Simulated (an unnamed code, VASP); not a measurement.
# Si2Ni in two plane-wave programs, part 2 of 2

Aim: how closely do two programs agree when they are given the same cell, functional and k mesh? The cell is taken from a series of runs on this material, whose earlier steps may have relaxed, scaled, displaced or heated it; both programs get it as it stands.

VASP 6.6.1 and the unnamed code.

So far: The starting structure; the unnamed code: zone-centre phonons, PBEsol.

## Step 3: VASP: zone-centre phonons, PBEsol

Level of this step: PBEsol, no spin polarisation; plane waves and PAW (Si, Ni) (VASP).

The same cell, functional, mesh and smearing now go to VASP, with its own data sets.

Lines of VASP's logs that name or quote its potential files are left out.

INCAR

```
SYSTEM = Si2Ni
PREC = Accurate
ENCUT = 600
EDIFF = 1E-08
NELM = 120
ISMEAR = 1
SIGMA = 0.2
LREAL = .FALSE.
ALGO = Normal
GGA = PS
NBANDS = 15
LASPH = .TRUE.
LORBIT = 11
LWAVE = .FALSE.
LCHARG = .FALSE.
ISIF = 2
IBRION = 8
GGA_COMPAT = .FALSE.
KPAR = 2
```

POSCAR

```
Si2Ni
1.0
    0.0324049907      2.7002507514      2.7002507514
    2.7002507514      0.0324049907      2.7002507514
    2.7002507514      2.7002507514      0.0324049907
Si Ni
2 1
Direct
    0.2485375817      0.2485375817      0.2485375817
    0.7514624183      0.7514624183      0.7514624183
    0.0000000000      0.0000000000      0.0000000000
```

KPOINTS

```
Automatic mesh
0
Gamma
16 16 16
0 0 0
```

PAW data sets: Si and Ni (PBE family, release 64).

Command:

```console
mpirun -np 2 vasp_std
```

Numbers of over 12 decimals in the logs are rounded to 6 here.

The log of the run:

```text
[banner, memory and clock lines left out]
running    2 mpi-ranks, on    1 nodes
 distrk:  each k-point on    1 cores,    2 groups
 distr:  one band on    1 cores,    1 groups

 POSCAR found type information on POSCAR SiNi
 POSCAR found :  2 types and       3 ions
|                                                                             |
|               ----> ADVICE to this user running VASP <----                  |
|                                                                             |
|     You enforced a specific xc type in the INCAR file but a different       |
|     [... a line on the potential file left out ...]
|     I HOPE YOU KNOW WHAT YOU ARE DOING!                                     |
|                                                                             |

 LDA part: xc-table for (Slater+PW92), standard interpolation
 POSCAR, INCAR and KPOINTS ok, starting setup
 FFT: planning ... GRIDC
 FFT: planning ... GRID_SOFT
 FFT: planning ... GRID
 WAVECAR not read
 entering main loop
       N       E                     dE             d eps       ncg     rms          rms(c)
DAV:   1     0.717411047085E+02    0.71741E+02   -0.86464E+03 12534   0.138E+03
DAV:   2    -0.171795018494E+02   -0.88921E+02   -0.81884E+02 13413   0.243E+02
DAV:   3    -0.212057868044E+02   -0.40263E+01   -0.39449E+01 16160   0.560E+01
DAV:   4    -0.212755919426E+02   -0.69805E-01   -0.69724E-01 15026   0.685E+00
DAV:   5    -0.212773502010E+02   -0.17583E-02   -0.17581E-02 16398   0.116E+00    0.174E+01
DAV:   6    -0.261149777080E+02   -0.48376E+01   -0.47791E+01 13630   0.167E+02    0.255E+01
DAV:   7    -0.191167617814E+02    0.69982E+01   -0.14265E+01 15727   0.104E+02    0.400E+00
DAV:   8    -0.190281627458E+02    0.88599E-01   -0.19953E+00 18245   0.226E+01    0.276E+00
DAV:   9    -0.189762140282E+02    0.51949E-01   -0.28827E-01 15338   0.102E+01    0.692E-01
DAV:  10    -0.189734507848E+02    0.27632E-02   -0.11065E-02 17508   0.219E+00    0.299E-01
DAV:  11    -0.189732892913E+02    0.16149E-03   -0.10833E-03 19471   0.336E-01    0.609E-02
DAV:  12    -0.189733081548E+02   -0.18863E-04   -0.38988E-05 15353   0.701E-02    0.251E-02
DAV:  13    -0.189733024814E+02    0.56733E-05   -0.14981E-05 16725   0.992E-02    0.449E-03
DAV:  14    -0.189733024968E+02   -0.15372E-07   -0.14521E-06 14225   0.884E-03    0.238E-03
DAV:  15    -0.189733025313E+02   -0.34453E-07   -0.18646E-07 17758   0.965E-03    0.266E-04
DAV:  16    -0.189733025482E+02   -0.16983E-07   -0.19499E-08 10172   0.211E-03    0.378E-04
DAV:  17    -0.189733025580E+02   -0.97921E-08   -0.47023E-09  8418   0.152E-03
   1 F= -.18973303E+02 E0= -.18973153E+02  d E =-.449951E-03
 Linear response reoptimize wavefunctions to high precision
DAV:   1    -0.189733025641E+02   -0.60586E-08   -0.18860E-09 10259   0.335E-04
DAV:   2    -0.189733025641E+02   -0.68212E-11   -0.13431E-10  7613   0.121E-04
 Linear response DOF=           2
 Linear response progress:
  Degree of freedom:   1/  2
       N       E                     dE             d eps       ncg     rms          rms(c)
RMM:   1    -0.201778382043E-01   -0.20178E-01    0.30202E-02 82629   0.122E+00
RMM:   2    -0.176375586846E-01    0.25403E-02   -0.11831E-03 49016   0.533E-01    0.941E-02
RMM:   3    -0.178040263332E-01   -0.16647E-03   -0.44503E-04 55470   0.150E-01    0.513E-02
RMM:   4    -0.179582781569E-01   -0.15425E-03   -0.63456E-05 52437   0.580E-02    0.821E-03
RMM:   5    -0.179470637607E-01    0.11214E-04   -0.50585E-06 57147   0.160E-02    0.500E-03
RMM:   6    -0.179372885990E-01    0.97752E-05   -0.59486E-07 49901   0.118E-02    0.489E-03
RMM:   7    -0.179349668631E-01    0.23217E-05   -0.32963E-07 47624   0.846E-03    0.530E-04
RMM:   8    -0.179379643178E-01   -0.29975E-05   -0.12608E-07 58857   0.176E-03    0.423E-04
RMM:   9    -0.179377769907E-01    0.18733E-06   -0.69177E-09 58055   0.553E-04    0.128E-04
RMM:  10    -0.179372290070E-01    0.54798E-06   -0.20544E-10 58405   0.245E-04    0.549E-05
RMM:  11    -0.179372815893E-01   -0.52582E-07    0.45892E-09 57159   0.103E-04    0.104E-05
RMM:  12    -0.179372829685E-01   -0.13792E-08    0.46410E-11 61242   0.302E-05    0.555E-06
 first order change of Fermi-energy  -0.84351E-02
 force on displaced ion       1 direction 1 :  -8.550   0.249   0.249
 Linear response progress:
  Degree of freedom:   2/  2
       N       E                     dE             d eps       ncg     rms          rms(c)
RMM:   1    -0.192085256165E+00   -0.19209E+00   -0.11041E-01 51740   0.255E+00
RMM:   2    -0.188096301121E+00    0.39890E-02   -0.24512E-03 46760   0.621E-01    0.207E-01
RMM:   3    -0.187909051759E+00    0.18725E-03   -0.33339E-04 52135   0.139E-01    0.122E-01
RMM:   4    -0.188525363769E+00   -0.61631E-03   -0.38549E-04 55201   0.138E-01    0.767E-03
RMM:   5    -0.188481757924E+00    0.43606E-04   -0.66403E-06 56883   0.256E-02    0.439E-03
RMM:   6    -0.188468117870E+00    0.13640E-04   -0.60946E-07 57305   0.646E-03    0.180E-03
RMM:   7    -0.188462792540E+00    0.53253E-05   -0.81703E-08 50685   0.341E-03    0.727E-04
RMM:   8    -0.188456110359E+00    0.66822E-05   -0.11922E-08 58984   0.109E-03    0.229E-04
RMM:   9    -0.188454227391E+00    0.18830E-05   -0.10916E-09 54024   0.349E-04    0.721E-05
RMM:  10    -0.188453772379E+00    0.45501E-06    0.32461E-10 55169   0.190E-04    0.262E-05
RMM:  11    -0.188453731463E+00    0.40916E-07   -0.13327E-10 59856   0.680E-05    0.452E-06
RMM:  12    -0.188453714433E+00    0.17030E-07    0.10094E-11 60636   0.183E-05    0.341E-06
RMM:  13    -0.188453704910E+00    0.95228E-08    0.36392E-10 59105   0.907E-06    0.567E-07
 first order change of Fermi-energy   0.11874E-03
 force on displaced ion       3 direction 1 : -10.757   0.341   0.341
 Linear response finished
```

OUTCAR, selected parts (step 3):

```text
ion  position               nearest neighbor table
   1  0.249  0.249  0.249-   3 2.32   3 2.32   3 2.32   3 2.34   2 2.67   2 2.67   2 2.67   2 2.70
                             2 2.70   2 2.70
   2  0.751  0.751  0.751-   3 2.32   3 2.32   3 2.32   3 2.34   1 2.67   1 2.67   1 2.67   1 2.70
                             1 2.70   1 2.70
   3  0.000  0.000  0.000-   2 2.32   2 2.32   2 2.32   1 2.32   1 2.32   1 2.32   2 2.34   1 2.34

  LATTYP: Found a trigonal (rhomboedric) cell.
 ALAT       =     3.8188687231
 COS(alpha) =     0.5119638680

 Subroutine GETGRP returns: Found 12 space group operations
 (whereof 12 operations were pure point group operations)

The static configuration has the point symmetry D_3d.

 Found    417 irreducible k-points:

   k-points           NKPTS =    417   k-points in BZ     NKDIM =    417   number of bands    NBANDS=     15

   dimension x,y,z NGX =    32 NGY =   32 NGZ =   32
   dimension x,y,z NGXF=    64 NGYF=   64 NGZF=   64

   ENCUT  =  600.0 eV  44.10 Ry    6.64 a.u.   7.63  7.63  7.63*2*pi/ulx,y,z

   NELECT =      18.0000    total number of electrons

 k-points in reciprocal lattice and weights: Automatic mesh
   0.00000000  0.00000000  0.00000000       0.000
   0.06250000 -0.00000000 -0.00000000       0.001
   0.12500000 -0.00000000 -0.00000000       0.001
   0.18750000  0.00000000  0.00000000       0.001
   0.25000000 -0.00000000 -0.00000000       0.001
   0.31250000  0.00000000 -0.00000000       0.001
   0.37500000  0.00000000  0.00000000       0.001
   0.43750000  0.00000000  0.00000000       0.001
   0.50000000 -0.00000000 -0.00000000       0.001
[...]
-0.43750000  0.50000000  0.43750000       0.001
   0.50000000  0.50000000  0.50000000       0.000

 average (electrostatic) potential at core
       1 -79.3376       2 -79.3376       3 -81.9074

  Total        0.5217530      0.5217530      0.5217530     -0.2432841     -0.2432841     -0.2432841
  in kB       21.6183178     21.6183178     21.6183178    -10.0802345    -10.0802345    -10.0802345
  external PRESSURE =      21.6183178 kB  Pullay stress =       0.0000000 kB

  energy-cutoff  :      600.00
  volume of cell :       38.67
      direct lattice vectors                 reciprocal lattice vectors
     0.032404991  2.700250751  2.700250751    -0.188534996  0.186299268  0.186299268
     2.700250751  0.032404991  2.700250751     0.186299268 -0.188534996  0.186299268
     2.700250751  2.700250751  0.032404991     0.186299268  0.186299268 -0.188534996

 POSITION                                       TOTAL-FORCE (eV/Angst)
 -----------------------------------------------------------------------------------
      1.35028      1.35028      1.35028        -0.001529     -0.001529     -0.001529
      4.08263      4.08263      4.08263         0.001529      0.001529      0.001529
      0.00000      0.00000      0.00000         0.000000      0.000000      0.000000
 -----------------------------------------------------------------------------------
    total drift:                               -0.000000      0.000000      0.000000

 Eigenvectors and eigenvalues of the dynamical matrix
 ----------------------------------------------------

   1 f  =   10.244436 THz    64.367690 2PiTHz  341.717604 cm-1    42.367564 meV
             X         Y         Z           dx          dy          dz
      1.350281  1.350281  1.350281     0.542199   -0.099301   -0.442899
      4.082625  4.082625  4.082625    -0.542199    0.099301    0.442899
      0.000000  0.000000  0.000000     0.000000   -0.000000   -0.000000

   2 f  =   10.244436 THz    64.367690 2PiTHz  341.717604 cm-1    42.367564 meV
             X         Y         Z           dx          dy          dz
      1.350281  1.350281  1.350281     0.198376   -0.568747    0.370370
      4.082625  4.082625  4.082625    -0.198376    0.568747   -0.370370
      0.000000  0.000000  0.000000    -0.000000    0.000000    0.000000

   3 f  =    9.816043 THz    61.676015 2PiTHz  327.427941 cm-1    40.595872 meV
             X         Y         Z           dx          dy          dz
      1.350281  1.350281  1.350281    -0.408248   -0.408248   -0.408248
      4.082625  4.082625  4.082625     0.408248    0.408248    0.408248
      0.000000  0.000000  0.000000     0.000000   -0.000000    0.000000

   4 f  =    9.716530 THz    61.050757 2PiTHz  324.108545 cm-1    40.184320 meV
             X         Y         Z           dx          dy          dz
      1.350281  1.350281  1.350281    -0.250106   -0.159028    0.409134
      4.082625  4.082625  4.082625    -0.250106   -0.159028    0.409134
      0.000000  0.000000  0.000000     0.346374    0.220240   -0.566614

   5 f  =    9.716530 THz    61.050757 2PiTHz  324.108545 cm-1    40.184320 meV
             X         Y         Z           dx          dy          dz
      1.350281  1.350281  1.350281    -0.328029    0.380613   -0.052584
      4.082625  4.082625  4.082625    -0.328029    0.380613   -0.052584
      0.000000  0.000000  0.000000     0.454290   -0.527114    0.072824

   6 f  =    9.260252 THz    58.183881 2PiTHz  308.888765 cm-1    38.297309 meV
             X         Y         Z           dx          dy          dz
      1.350281  1.350281  1.350281     0.291765    0.291765    0.291765
      4.082625  4.082625  4.082625     0.291765    0.291765    0.291765
      0.000000  0.000000  0.000000    -0.403832   -0.403832   -0.403832

   7 f/i=    0.001944 THz     0.012217 2PiTHz    0.064858 cm-1     0.008041 meV
             X         Y         Z           dx          dy          dz
      1.350281  1.350281  1.350281    -0.285552   -0.285552   -0.285552
      4.082625  4.082625  4.082625    -0.285552   -0.285552   -0.285552
      0.000000  0.000000  0.000000    -0.412618   -0.412618   -0.412618

   8 f/i=    0.004876 THz     0.030634 2PiTHz    0.162631 cm-1     0.020164 meV
             X         Y         Z           dx          dy          dz
      1.350281  1.350281  1.350281    -0.282846   -0.108340    0.391186
      4.082625  4.082625  4.082625    -0.282846   -0.108340    0.391186
      0.000000  0.000000  0.000000    -0.408469   -0.156458    0.564927

   9 f/i=    0.004876 THz     0.030634 2PiTHz    0.162631 cm-1     0.020164 meV
             X         Y         Z           dx          dy          dz
      1.350281  1.350281  1.350281    -0.288402    0.389153   -0.100751
      4.082625  4.082625  4.082625    -0.288402    0.389153   -0.100751
      0.000000  0.000000  0.000000    -0.416492    0.561990   -0.145498

 ELASTIC MODULI CONTR FROM IONIC RELAXATION (kBar)
 Direction    XX          YY          ZZ          XY          YZ          ZX
 --------------------------------------------------------------------------------
 XX          -0.6835      0.3335      0.3335      7.9455    -13.0878      7.7058
 YY           0.3335     -0.6835      0.3335      7.7058      7.9455    -13.0878
 ZZ           0.3335      0.3335     -0.6835    -13.0878      7.7058      7.9455
 XY           7.9455      7.7058    -13.0878   -419.7158     10.3915     10.3915
 YZ         -13.0878      7.9455      7.7058     10.3915   -419.7158     10.3915
 ZX           7.7058    -13.0878      7.9455     10.3915     10.3915   -419.7158
 --------------------------------------------------------------------------------
```

This run has no spin polarisation, so a moment on Ni, if there is one, isn't seen.

## Step 4: Side by side

Known differences besides the potentials themselves: the data sets hold 26 valence electrons in the unnamed code (on its PAW soft_1 files) and 18 in VASP; the cutoff is 420 eV in the unnamed code and 600 eV in VASP; the unnamed code makes its cores anew for this functional, VASP keeps those of its PBE data sets. Total energies have different zeros and are not compared.

The two programs side by side:

```csv
quantity,unnamed code,VASP,difference
optical mode 1 (cm⁻¹),308.0,308.9,-0.29 %
optical mode 2 to 3 (cm⁻¹),323.3,324.1,-0.25 %
optical mode 4 (cm⁻¹),327.7,327.4,+0.08 %
optical mode 5 to 6 (cm⁻¹),342.7,341.7,+0.29 %
```

Modes are paired by rising frequency, not by their patterns, so a pair may set unlike modes beside each other; they are those without the splitting of longitudinal modes.

## Step 5: Outcome

* r.m.s. difference of the optical zone-centre modes, each program's sorted by frequency (zone-centre phonons, PBEsol): 0.83 cm⁻¹

The r.m.s. difference of the optical zone-centre modes, each program's sorted by frequency is 0.83 cm⁻¹ (zone-centre phonons, PBEsol). The data sets hold unlike numbers of valence electrons (26 in the unnamed code and 18 in VASP), so part of the differences may come from the potentials. How closely two codes agree says nothing of how well the functional describes the real material.

[Lines on the potential files, build, host, timing and source positions are cut from VASP's logs without a mark.]

[Logs are printed without paths, hosts, clocks, repeated set-up lines and the standing remarks that a program may print on its own settings, such as how far it seeks lower states.]

[Hosts, paths, dates, database ids (printed as entryN), source tags and the programs' standing remarks are cut or masked in the printed files.]

[VASP runs that did not converge can be left out without a line of their own.]
